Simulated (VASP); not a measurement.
# Mg3SeS2 (P3m1) in VASP: relaxation of cell and atoms with PBE

Aim: the relaxation of cell and atoms of Mg3SeS2 with PBE.

All numbers are computed with VASP 6.6.1; they aren't measurements. Logs are shortened: lines on timing, memory, paths and dates and some standing lists are left out, and cuts for length are marked.

## 1. The cell of the first run

Symmetry: P3m1, No. 156, trigonal system. The conventional cell has a = 4.126 Å, b = 4.126 Å, c = 19.813 Å, α = 90.00°, β = 90.00°, γ = 120.00°. Within 3.3 Å of Mg (site symmetry 3m) lie 4 S at 2.51 to 2.52 Å. Mg (site symmetry 3m) has 4 S at 2.51 to 2.52 Å within 3.3 Å. Mg (site symmetry 3m) has 4 S at 2.51 to 2.52 Å within 3.3 Å. Within 3.3 Å of Mg (site symmetry 3m) lie 3 S at 2.51 Å and 1 Se at 2.52 Å. Mg (site symmetry 3m) has 4 Se at 2.51 to 2.52 Å within 3.3 Å. Mg (site symmetry 3m) has 3 Se at 2.51 Å and 1 S at 2.52 Å within 3.3 Å. Within 3.3 Å of S (site symmetry 3m) lie 4 Mg at 2.51 to 2.52 Å. S (site symmetry 3m) has 4 Mg at 2.51 to 2.52 Å within 3.3 Å.

## 2. Relaxation of cell and atoms, PBE

File INCAR:

```
SYSTEM = Mg3SeS2
ALGO     = Normal         ! electronic algorithm
EDIFF    = 1E-6           ! SCF threshold, eV
EDIFFG   = -0.01          ! ionic threshold
ENCUT    = 600            ! plane-wave cutoff, eV
GGA      = PE             ! functional
IBRION   = 2              ! ionic algorithm
ISIF     = 3              ! what is computed and relaxed
ISMEAR   = 0              ! smearing method
LASPH    = .TRUE.         ! aspherical terms in the spheres
LCHARG   = .FALSE.        ! write CHGCAR
LREAL    = .FALSE.        ! projectors in reciprocal space
LWAVE    = .FALSE.        ! write WAVECAR
NELM     = 100            ! most SCF steps
NSW      = 65             ! ionic steps
PREC     = Accurate       ! precision mode
SIGMA    = 0.02           ! smearing width, eV
```

File KPOINTS:

```
k-points
0
G
  9 9 2
  0 0 0
```

File POSCAR:

```
Mg3SeS2
1.0
    4.1256097083      0.0000000000      0.0000000000
   -2.0628048541      3.5728828135      0.0000000000
    0.0000000000      0.0000000000     19.8130444343
Mg S Se
6 4 2
Direct
    0.6666666667      0.3333333333      0.1656721499
    0.3333333333      0.6666666667      0.3323388166
    0.6666666667      0.3333333333      0.4990054833
    0.3333333333      0.6666666667      0.6656721499
    0.6666666667      0.3333333333      0.8323388166
    0.3333333333      0.6666666667      0.9990054833
    0.3333333333      0.6666666667      0.1259941834
    0.6666666667      0.3333333333      0.2926608501
    0.3333333333      0.6666666667      0.4593275167
    0.6666666667      0.3333333333      0.6259941834
    0.3333333333      0.6666666667      0.7926608501
    0.6666666667      0.3333333333      0.9593275167
```

Potentials or basis: VASP PAW PBE potentials, release 64 (Mg, S, Se).

Run with:

```sh
$ cat potpaw_PBE.64/Mg/POTCAR potpaw_PBE.64/S/POTCAR potpaw_PBE.64/Se/POTCAR > POTCAR
$ mpirun -np 1 vasp_std > vasp.out
```

OUTCAR:

```text
SYSTEM = Mg3SeS2
   EDIFF = 1E-6
   EDIFFG = -0.01
   ENCUT = 600
   GGA = PE
   IBRION = 2
   ISIF = 3
   ISMEAR = 0
   LASPH = .TRUE.
   LREAL = .FALSE.
   NELM = 100
   NSW = 65
   PREC = Accurate

 ion  position               nearest neighbor table
   1  0.667  0.333  0.166-   7 2.51   7 2.51   7 2.51   8 2.52
   2  0.333  0.667  0.332-   8 2.51   8 2.51   8 2.51   9 2.52
   3  0.667  0.333  0.499-   9 2.51   9 2.51   9 2.51  10 2.52
   4  0.333  0.667  0.666-  10 2.51  10 2.51  10 2.51  11 2.52
   5  0.667  0.333  0.832-  11 2.51  11 2.51  11 2.51  12 2.52
   6  0.333  0.667  0.999-  12 2.51  12 2.51  12 2.51   7 2.52
   7  0.333  0.667  0.126-   1 2.51   1 2.51   1 2.51   6 2.52
   8  0.667  0.333  0.293-   2 2.51   2 2.51   2 2.51   1 2.52
   9  0.333  0.667  0.459-   3 2.51   3 2.51   3 2.51   2 2.52
  10  0.667  0.333  0.626-   4 2.51   4 2.51   4 2.51   3 2.52
  11  0.333  0.667  0.793-   5 2.51   5 2.51   5 2.51   4 2.52
  12  0.667  0.333  0.959-   6 2.51   6 2.51   6 2.51   5 2.52

  LATTYP: Found a hexagonal cell.
 ALAT       =     4.1256097083
 C/A-ratio  =     4.8024524459

  Lattice vectors:

 A1 = (   4.1256097083,   0.0000000000,   0.0000000000)
 A2 = (  -2.0628048541,   3.5728828135,   0.0000000000)
 A3 = (   0.0000000000,   0.0000000000,  19.8130444343)

Analysis of symmetry for initial positions (statically):
=====================================================================
 Subroutine PRICEL returns:
 Original cell was already a primitive cell.

 Routine SETGRP: Setting up the symmetry group for a
 hexagonal supercell.

 Subroutine GETGRP returns: Found  6 space group operations
 (whereof  6 operations were pure point group operations)
 out of a pool of 24 trial point group operations.

The static configuration has the point symmetry C_3v.

Analysis of symmetry for dynamics (positions and initial velocities):
=====================================================================
 Subroutine PRICEL returns:
 Original cell was already a primitive cell.

 Routine SETGRP: Setting up the symmetry group for a
 hexagonal supercell.

 Subroutine GETGRP returns: Found  6 space group operations
 (whereof  6 operations were pure point group operations)
 out of a pool of 24 trial point group operations.

The dynamic configuration has the point symmetry C_3v.

 Subroutine INISYM returns: Found  6 space group operations
 (whereof  6 operations are pure point group operations),
 and found     1 'primitive' translations

----------------------------------------------------------------------------------------

                                     Primitive cell

  volume of cell :     292.0506

  direct lattice vectors                    reciprocal lattice vectors
     4.125609708  0.000000000  0.000000000     0.242388415  0.139943017  0.000000000
    -2.062804854  3.572882814  0.000000000     0.000000000  0.279886034  0.000000000
     0.000000000  0.000000000 19.813044434     0.000000000  0.000000000  0.050471799

  length of vectors
     4.125609708  4.125609708 19.813044434     0.279886034  0.279886034  0.050471799

  position of ions in fractional coordinates (direct lattice)
     0.666666667  0.333333333  0.165672150
     0.333333333  0.666666667  0.332338817
     0.666666667  0.333333333  0.499005483
     0.333333333  0.666666667  0.665672150
     0.666666667  0.333333333  0.832338817
     0.333333333  0.666666667  0.999005483
     0.333333333  0.666666667  0.125994183
     0.666666667  0.333333333  0.292660850
     0.333333333  0.666666667  0.459327517
     0.666666667  0.333333333  0.625994183
     0.333333333  0.666666667  0.792660850
     0.666666667  0.333333333  0.959327517

  ion indices of the primitive-cell ions
   primitive index   ion index
                 1           1
                 2           2
                 3           3
                 4           4
                 5           5
                 6           6
                 7           7
                 8           8
                 9           9
                10          10
                11          11
                12          12

----------------------------------------------------------------------------------------

 KPOINTS: k-points

Automatic generation of k-mesh.
 Grid dimensions read from file:
 generate k-points for:    9    9    2

 Generating k-lattice:

  Cartesian coordinates                     Fractional coordinates (reciprocal lattice)
     0.026932046  0.015549224  0.000000000     0.111111111 -0.000000000  0.000000000
     0.000000000  0.031098448  0.000000000     0.000000000  0.111111111  0.000000000
     0.000000000  0.000000000  0.025235900     0.000000000  0.000000000  0.500000000

  Length of vectors
     0.031098448  0.031098448  0.025235900

  Shift w.r.t. Gamma in fractional coordinates (k-lattice)
     0.000000000  0.000000000  0.000000000

 Subroutine IBZKPT returns following result:
 ===========================================

 Found     24 irreducible k-points:

 Following reciprocal coordinates:
            Coordinates               Weight
  0.000000  0.000000  0.000000      1.000000
  0.111111  0.000000  0.000000      6.000000
  0.222222  0.000000  0.000000      6.000000
  0.333333  0.000000  0.000000      6.000000
  0.444444  0.000000  0.000000      6.000000
  0.111111  0.111111  0.000000      6.000000
[... 16 lines left out ...]
  0.333333  0.222222  0.500000     12.000000
  0.333333  0.333333  0.500000      2.000000
   k-points           NKPTS =     24   k-points in BZ     NKDIM =     24   number of bands    NBANDS=     31
   number of dos      NEDOS =    301   number of ions     NIONS =     12
   total plane-waves  NPLWV = 207360
   dimension x,y,z NGX =    36 NGY =   36 NGZ =  160
   dimension x,y,z NGXF=    72 NGYF=   72 NGZF=  320
   ions per type =               6   4   2
   NGX,Y,Z   is equivalent  to a cutoff of  14.51, 14.51, 13.43 a.u.
   NGXF,Y,Z  is equivalent  to a cutoff of  29.01, 29.01, 26.85 a.u.
 SYSTEM =  Mg3SeS2
   PREC   = accura    normal or accurate (medium, high low for compatibility)
   ISTART =      0    job   : 0-new  1-cont  2-samecut
   ICHARG =      2    charge: 1-file 2-atom 10-const
   ISPIN  =      1    spin polarized calculation?
   LNONCOLLINEAR =      F non collinear calculations
   LSORBIT =      F    spin-orbit coupling
   LASPH  =      T    aspherical Exc in radial PAW
   ENCUT  =  600.0 eV  44.10 Ry    6.64 a.u.   8.24  8.24 39.57*2*pi/ulx,y,z
   NELM   =    100;   NELMIN=  2; NELMDL= -5     # of ELM steps
   EDIFF  = 0.1E-05   stopping-criterion for ELM
   LREAL  =      F    real-space projection
   EDIFFG = -.1E-01   stopping-criterion for IOM
   NSW    =     65    number of steps for IOM
   IBRION =      2    ionic relax: 0-MD 1-quasi-New 2-CG
   NFREE  =      1    steps in history (QN), initial steepest desc. (CG)
   ISIF   =      3    stress and relaxation
   ISYM   =      2    0-nonsym 1-usesym 2-fastsym
   POTIM  = 0.5000    time-step for ionic-motion
   TEBEG  =    0.0;   TEEND  =   0.0 temperature during run
   PSTRESS=    0.0 pullay stress
   NELECT =      48.0000    total number of electrons
   NUPDOWN=      -1.0000    fix difference up-down
   EMIN   =  10.00;   EMAX   =-10.00  energy-range for DOS
   EFERMI =   0.00;   METHOD = LEGACY
   ISMEAR =     0;   SIGMA  =   0.02  broadening in eV -4-tet -1-fermi 0-gaus
   EFERMI_NEDOS =   21; number of points for ismear=-14 and -15
   IALGO  =     38    algorithm
   IMIX   =      4    mixing-type and parameters
     AMIX     =   0.40;   BMIX     =  1.00
     AMIX_MAG =   1.60;   BMIX_MAG =  1.00
  volume/ion in A,a.u.               =      24.34       164.24
  Fermi-wavevector in a.u.,A,eV,Ry     =   0.896745  1.694603 10.941159  0.804152
  Thomas-Fermi vector in A             =   2.019243
   LORBIT       =      0    0 simple, 1 ext, 2 COOP (PROOUT), +10 PAW based schemes
   GGA     = PE    functional components
   LHFCALC =     F    Hartree Fock is set to
   AEXX    =    0.0000 exact exchange contribution
   IVDW    =     0    specifies the selected vdW correction
   LEPSILON=     F    determine dielectric tensor
   LRPA    =     F    only Hartree local field effects (RPA)
 conjugate gradient relaxation of ions
 non-spin polarized calculation
 Gauss-broadening in eV      SIGMA  =   0.02
  energy-cutoff  :      600.00
  volume of cell :      292.05
 maximum number of plane-waves:      9786
 NGX is ok and might be reduce to    36
   NGX = 17   NGY = 17   NGZ = 79

--------------------------------------- Ionic step        1  -------------------------------------------

 number of electron      48.0000002 magnetization

 Free energy of the ion-electron system (eV)
  ---------------------------------------------------
  ext. energy  EPLUGINS =         0.00000000
  ---------------------------------------------------
  free energy    TOTEN  =       -48.77345974 eV

  energy without entropy =      -48.77345974  energy(sigma->0) =      -48.77345974

------------------------ aborting loop because EDIFF is reached ----------------------------------------

  FORCE on cell =-STRESS in cart. coord.  units (eV):
  Direction    XX          YY          ZZ          XY          YZ          ZX
  --------------------------------------------------------------------------------------
  -------------------------------------------------------------------------------------
  Total        0.0285546      0.0285546      0.1578386      0.0000000      0.0000000     -0.0000000
  in kB        0.1566493      0.1566493      0.8658959      0.0000000      0.0000000     -0.0000000
  external PRESSURE =       0.3930648 kB  Pullay stress =       0.0000000 kB
[... 119 lines left out ...]
  FREE ENERGIE OF THE ION-ELECTRON SYSTEM (eV)
  ---------------------------------------------------
  free  energy   TOTEN  =       -48.8328760381 eV

  energy  without entropy=      -48.8328760381  energy(sigma->0) =      -48.83287604

[... ionic steps 4 to 12 ...]

--------------------------------------- Ionic step       13  -------------------------------------------

 number of electron      48.0000003 magnetization

------------------------ aborting loop because EDIFF is reached ----------------------------------------

  FORCE on cell =-STRESS in cart. coord.  units (eV):
  Direction    XX          YY          ZZ          XY          YZ          ZX
  --------------------------------------------------------------------------------------
  -------------------------------------------------------------------------------------
  Total        0.0359964      0.0359964      0.0039380      0.0000000      0.0000000      0.0000000
  in kB        0.1980082      0.1980082      0.0216622      0.0000000      0.0000000      0.0000000
  external PRESSURE =       0.1392262 kB  Pullay stress =       0.0000000 kB
[... 77 lines left out ...]
  energy  without entropy=      -48.9272743415  energy(sigma->0) =      -48.92727434

--------------------------------------- Ionic step       15  -------------------------------------------

 number of electron      48.0000003 magnetization

 Free energy of the ion-electron system (eV)
  ---------------------------------------------------
  ext. energy  EPLUGINS =         0.00000000
  ---------------------------------------------------
  free energy    TOTEN  =       -48.92729445 eV

  energy without entropy =      -48.92729445  energy(sigma->0) =      -48.92729445

 E-fermi :   1.3756     XC(G=0):  -8.2449

 val. band max:        1.2568283566   @ k =   0.0000   0.0000   0.0000
 cond. band min:       3.9637470253   @ k =   0.0000   0.0000   0.0000
 fundamental gap:      2.7069186688
 Fermi energy:         1.3756454545

 k-point     1 :       0.0000    0.0000    0.0000
  band No.  band energies     occupation
      1     -10.5599      2.00000
      2     -10.3858      2.00000
      3     -10.3408      2.00000
      4     -10.0780      2.00000
      5     -10.0377      2.00000
      6      -9.8327      2.00000
[... 844 lines left out ...]
  FREE ENERGIE OF THE ION-ELECTRON SYSTEM (eV)
  ---------------------------------------------------
  free  energy   TOTEN  =       -48.9272944512 eV

  energy  without entropy=      -48.9272944512  energy(sigma->0) =      -48.92729445

 reached required accuracy - stopping structural energy minimisation
```

Wall time 31 min (1 thread of Intel Xeon 6975P-C (Granite Rapids), shared host); peak memory 0.7 GiB.

Results:

* Free energy: -48.9273 eV
* Relaxed volume: 24.28 Å³/atom
* Relaxed cell: a = 4.117 Å, b = 4.117 Å, c = 19.846 Å, α = 90.00°, β = 90.00°, γ = 120.00°
* Space group after relaxing (to 0.1 Å): P3m1 (No. 156)
* Energy gained by relaxing: 12.8 meV/atom
* Ionic steps: 15
* Pressure after relaxing: 0.0 GPa
* Largest force after relaxing: 0.005 eV/Å
* Band gap on the k mesh: 2.71 eV

Forces on the atoms (eV/Å):
```
Mg   0.000  0.000 -0.001
Mg   0.000  0.000  0.000
Mg   0.000  0.000  0.000
Mg   0.000  0.000 -0.003
Mg   0.000  0.000 -0.001
Mg   0.000  0.000  0.005
S    0.000  0.000 -0.001
S    0.000  0.000  0.001
S    0.000  0.000  0.001
S    0.000  0.000 -0.005
Se   0.000  0.000  0.000
Se   0.000  0.000  0.005
```

Step by step:
| step | energy change (eV) | largest force (eV/Å) | pressure (GPa) | volume (Å³) |
| --- | --- | --- | --- | --- |
| 1 | 0.0000 | 0.6520 | 0.04 | 292.05 |
| 2 | -0.0341 | 0.4383 | -0.04 | 292.30 |
| 3 | -0.0594 | 0.4514 | -0.15 | 292.78 |
| 4 | -0.0887 | 0.3236 | 0.00 | 291.75 |
| 5 | -0.1166 | 0.3182 | 0.39 | 289.31 |
| 6 | -0.1307 | 0.2010 | -0.30 | 293.05 |
| 7 | -0.1307 | 0.2003 | -0.29 | 293.07 |
| 8 | -0.1434 | 0.1799 | -0.04 | 291.63 |
| 9 | -0.1466 | 0.2244 | 0.15 | 290.58 |
| 10 | -0.1537 | 0.0239 | -0.03 | 291.48 |
| 11 | -0.1537 | 0.0212 | -0.04 | 291.53 |
| 12 | -0.1538 | 0.0135 | 0.03 | 291.06 |
| 13 | -0.1538 | 0.0109 | 0.01 | 291.26 |
| 14 | -0.1538 | 0.0114 | 0.01 | 291.28 |
| 15 | -0.1538 | 0.0048 | -0.01 | 291.35 |

Final structure:
```xyz
12
Lattice="4.1172 0.0000 0.0000 -2.0586 3.5656 0.0000 0.0000 0.0000 19.8462" Properties=species:S:1:pos:R:3 pbc="T T T"
Mg    2.0586    1.1885    3.4022
Mg    0.0000    2.3771    6.6012
Mg    2.0586    1.1885    9.8006
Mg    0.0000    2.3771   12.9960
Mg    2.0586    1.1885   16.5188
Mg    0.0000    2.3771    0.1992
S     0.0000    2.3771    2.6688
S     2.0586    1.1885    5.8697
S     0.0000    2.3771    9.0690
S     2.0586    1.1885   12.2688
Se    0.0000    2.3771   15.5997
Se    2.0586    1.1885   19.1218
```

Levels at points of the mesh, in eV from the valence-band top:
| k point | band 20 | band 21 | band 22 | band 23 | band 24 | band 25 | band 26 | band 27 | band 28 | band 29 |
| --- | --- | --- | --- | --- | --- | --- | --- | --- | --- | --- |
| (0.00, 0.00, 0.00) | -0.36 | -0.23 | -0.23 | 0.00 | 0.00 | 2.71 | 3.74 | 3.79 | 3.98 | 4.22 |
| (0.00, 0.00, 0.50) | -0.65 | -0.23 | -0.23 | 0.00 | 0.00 | 3.02 | 3.14 | 3.96 | 4.11 | 4.26 |
